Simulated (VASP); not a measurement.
# CaAu5 (F-43m) in VASP: a series of runs, part 2 of 2

VASP 6.6.1. The steps go on from the part before.

## (3) Relaxation of cell and atoms, PBEsol, target pressure 90 GPa, at which the enthalpy is minimised

This run uses another cell than the first one, of 14.16 Å³/atom, 0.762 times its volume.

INCAR

```
SYSTEM = CaAu5
ALGO = Normal ; EDIFF = 1E-7
EDIFFG = -0.008 ; ENCUT = 500
GGA = PS ; GGA_COMPAT = .FALSE.
IBRION = 2 ; ISIF = 3
ISMEAR = 0 ; LASPH = .TRUE.
LCHARG = .FALSE. ; LREAL = .FALSE.
LWAVE = .FALSE. ; NELM = 120
NELMIN = 4 ; NSW = 70
PREC = Accurate ; PSTRESS = 900.0
SIGMA = 0.1
```

KPOINTS

```
k-points
0
G
  10 10 10
  0 0 0
```

POSCAR

```
CaAu5
1.0
    0.0000000000      3.4894615459      3.4894615459
    3.4894615459      0.0000000000      3.4894615459
    3.4894615459      3.4894615459      0.0000000000
Ca Au
1 5
Direct
    0.0000000000      0.0000000000      0.0000000000
    0.7500000000      0.7500000000      0.7500000000
    0.3752005487      0.8743983539      0.3752005487
    0.3752005487      0.3752005487      0.8743983539
    0.3752005487      0.3752005487      0.3752005487
    0.8743983539      0.3752005487      0.3752005487
```

Potentials or basis: VASP PAW PBE potentials, release 64 (Ca_sv, Au).

Run with:

```console
cat potpaw_PBE.64/Ca_sv/POTCAR potpaw_PBE.64/Au/POTCAR > POTCAR
mpirun -np 1 vasp_std > vasp.out
```

OUTCAR:

```text
SYSTEM = CaAu5
   EDIFF = 1E-7
   EDIFFG = -0.008
   ENCUT = 500
   GGA = PS
   IBRION = 2
   ISIF = 3
   ISMEAR = 0
   LASPH = .TRUE.
   LREAL = .FALSE.
   NELM = 120
   NELMIN = 4
   NSW = 70
   PREC = Accurate
   PSTRESS = 900.0

 ion  position               nearest neighbor table
   1  0.000  0.000  0.000-   3 2.89   4 2.89   6 2.89   3 2.89   5 2.89   6 2.89   4 2.89   5 2.89
                             6 2.89   3 2.89   4 2.89   5 2.89   2 3.02   2 3.02   2 3.02   2 3.02
   2  0.750  0.750  0.750-   3 2.89   6 2.89   3 2.89   6 2.89   3 2.89   4 2.89   6 2.89   5 2.89
                             4 2.89   5 2.89   4 2.89   5 2.89   1 3.02   1 3.02   1 3.02   1 3.02
   3  0.375  0.874  0.375-   4 2.46   5 2.46   6 2.46   4 2.47   5 2.47   6 2.47   2 2.89   2 2.89
                             2 2.89   1 2.89   1 2.89   1 2.89
   4  0.375  0.375  0.874-   3 2.46   5 2.46   6 2.46   5 2.47   3 2.47   6 2.47   2 2.89   2 2.89
                             2 2.89   1 2.89   1 2.89   1 2.89
   5  0.375  0.375  0.375-   3 2.46   4 2.46   6 2.46   4 2.47   3 2.47   6 2.47   2 2.89   2 2.89
                             2 2.89   1 2.89   1 2.89   1 2.89
   6  0.874  0.375  0.375-   3 2.46   4 2.46   5 2.46   5 2.47   4 2.47   3 2.47   2 2.89   2 2.89
                             2 2.89   1 2.89   1 2.89   1 2.89

  LATTYP: Found a face centered cubic cell.
 ALAT       =     6.9789230918

  Lattice vectors:

 A1 = (   0.0000000000,   3.4894615459,   3.4894615459)
 A2 = (   3.4894615459,   0.0000000000,   3.4894615459)
 A3 = (   3.4894615459,   3.4894615459,   0.0000000000)

Analysis of symmetry for initial positions (statically):
=====================================================================
 Subroutine PRICEL returns:
 Original cell was already a primitive cell.

 Routine SETGRP: Setting up the symmetry group for a
 face centered cubic supercell.

 Subroutine GETGRP returns: Found 24 space group operations
 (whereof 24 operations were pure point group operations)
 out of a pool of 48 trial point group operations.

The static configuration has the point symmetry T_d .

Analysis of symmetry for dynamics (positions and initial velocities):
=====================================================================
 Subroutine PRICEL returns:
[... 148 lines left out ...]
 conjugate gradient relaxation of ions
 non-spin polarized calculation
 Gauss-broadening in eV      SIGMA  =   0.10
  energy-cutoff  :      500.00
  volume of cell :       84.98
 maximum number of plane-waves:      2182
   NGX = 17   NGY = 17   NGZ = 17

--------------------------------------- Ionic step        1  -------------------------------------------

 number of electron      64.9999992 magnetization

 Free energy of the ion-electron system (eV)
  ---------------------------------------------------
  ext. energy  EPLUGINS =         0.00000000
  ---------------------------------------------------
  free energy    TOTEN  =       -18.42460871 eV

  energy without entropy =      -18.41243871  energy(sigma->0) =      -18.41852371

------------------------ aborting loop because EDIFF is reached ----------------------------------------

  FORCE on cell =-STRESS in cart. coord.  units (eV):
  Direction    XX          YY          ZZ          XY          YZ          ZX
  --------------------------------------------------------------------------------------
  -------------------------------------------------------------------------------------
  Total       44.6169521     44.6169521     44.6169521     -0.0000000      0.0000000      0.0000000
  in kB      841.2115673    841.2115673    841.2115673     -0.0000000      0.0000000      0.0000000
  external PRESSURE =     -58.7884327 kB  Pullay stress =     900.0000000 kB
[... 239 lines left out ...]
--------------------------------------- Ionic step        7  -------------------------------------------

 number of electron      64.9999992 magnetization

 Free energy of the ion-electron system (eV)
  ---------------------------------------------------
  ext. energy  EPLUGINS =         0.00000000
  ---------------------------------------------------
  free energy    TOTEN  =       -17.89781397 eV

  energy without entropy =      -17.88553779  energy(sigma->0) =      -17.89167588

 E-fermi :  12.7926     XC(G=0): -13.7182

 val. band max:       12.7795023099   @ k =   0.5000   0.2000   0.1000
 cond. band min:      12.8331586767   @ k =   0.4000   0.2000   0.1000
 fundamental gap:      0.0536563668
 Fermi energy:        12.7926445744

 k-point     1 :       0.0000    0.0000    0.0000
  band No.  band energies     occupation
      1     -27.3847      2.00000
      2      -8.7400      2.00000
      3      -8.7400      2.00000
      4      -8.7400      2.00000
      5      -0.4953      2.00000
      6       2.1805      2.00000
[... 997 lines left out ...]
     38      17.0412      0.00000
     39      17.7126      0.00000

 [... further k-points ...]

------------------------ aborting loop because EDIFF is reached ----------------------------------------

  FORCE on cell =-STRESS in cart. coord.  units (eV):
  Direction    XX          YY          ZZ          XY          YZ          ZX
  --------------------------------------------------------------------------------------
  -------------------------------------------------------------------------------------
  Total       47.1882613     47.1882613     47.1882613      0.0000000      0.0000000     -0.0000000
  in kB      899.9645015    899.9645015    899.9645015      0.0000000      0.0000000     -0.0000000
  external PRESSURE =      -0.0354985 kB  Pullay stress =     900.0000000 kB
[... 25 lines left out ...]
  energy  without entropy=      -17.8855377876  energy(sigma->0) =      -17.89167588

  enthalpy is  TOTEN    =        29.2923085939 eV   P V=       47.1901225666

 reached required accuracy - stopping structural energy minimisation
```

Wall time 6.7 min (1 thread of Intel Xeon Platinum 8488C (Sapphire Rapids), shared host); peak memory 0.29 GiB.

What came out:

```
Free energy                                            : -17.8978 eV
Relaxed volume                                         : 14.00 Å³/atom
Relaxed cell                                           : a = 4.916 Å, b = 4.916 Å, c = 4.916 Å, α = 60.00°, β = 60.00°, γ = 60.00°
Space group after relaxing (to 0.05 Å)                 : F-43m (No. 216)
Energy change on relaxing (the enthalpy is what falls) : +87.8 meV/atom
Ionic steps                                            : 7
Pressure after relaxing                                : 90.0 GPa
```

The path:
| step | energy change (eV) | largest force (eV/Å) | pressure (GPa) | volume (Å³) |
| --- | --- | --- | --- | --- |
| 1 | 0.0000 | 0.0745 | 84.12 | 84.98 |
| 2 | 4.0855 | 0.3933 | 128.64 | 78.75 |
| 3 | 0.5103 | 0.0281 | 89.82 | 84.04 |
| 4 | 0.5264 | 0.0263 | 90.00 | 84.01 |
| 5 | 0.5373 | 0.0251 | 90.12 | 83.99 |
| 6 | 0.4801 | 0.1064 | 89.48 | 84.09 |
| 7 | 0.5268 | 0.0011 | 90.00 | 84.01 |

Final structure:
```
Ca Au
1.0
     0.00000    3.47613    3.47613
     3.47613    0.00000    3.47613
     3.47613    3.47613    0.00000
Ca Au
1 5
Direct
  0.00000 0.00000 0.00000
  0.75000 0.75000 0.75000
  0.37515 0.87456 0.37515
  0.37515 0.37515 0.87456
  0.37515 0.37515 0.37515
  0.87456 0.37515 0.37515
```

Caveat: the cell is relaxed towards a set pressure, so the enthalpy falls and the energy may rise; the PAW data sets were made with another functional, which shifts forces and pressure a little; spin-orbit coupling is left out, which moves the levels of the heavy elements.
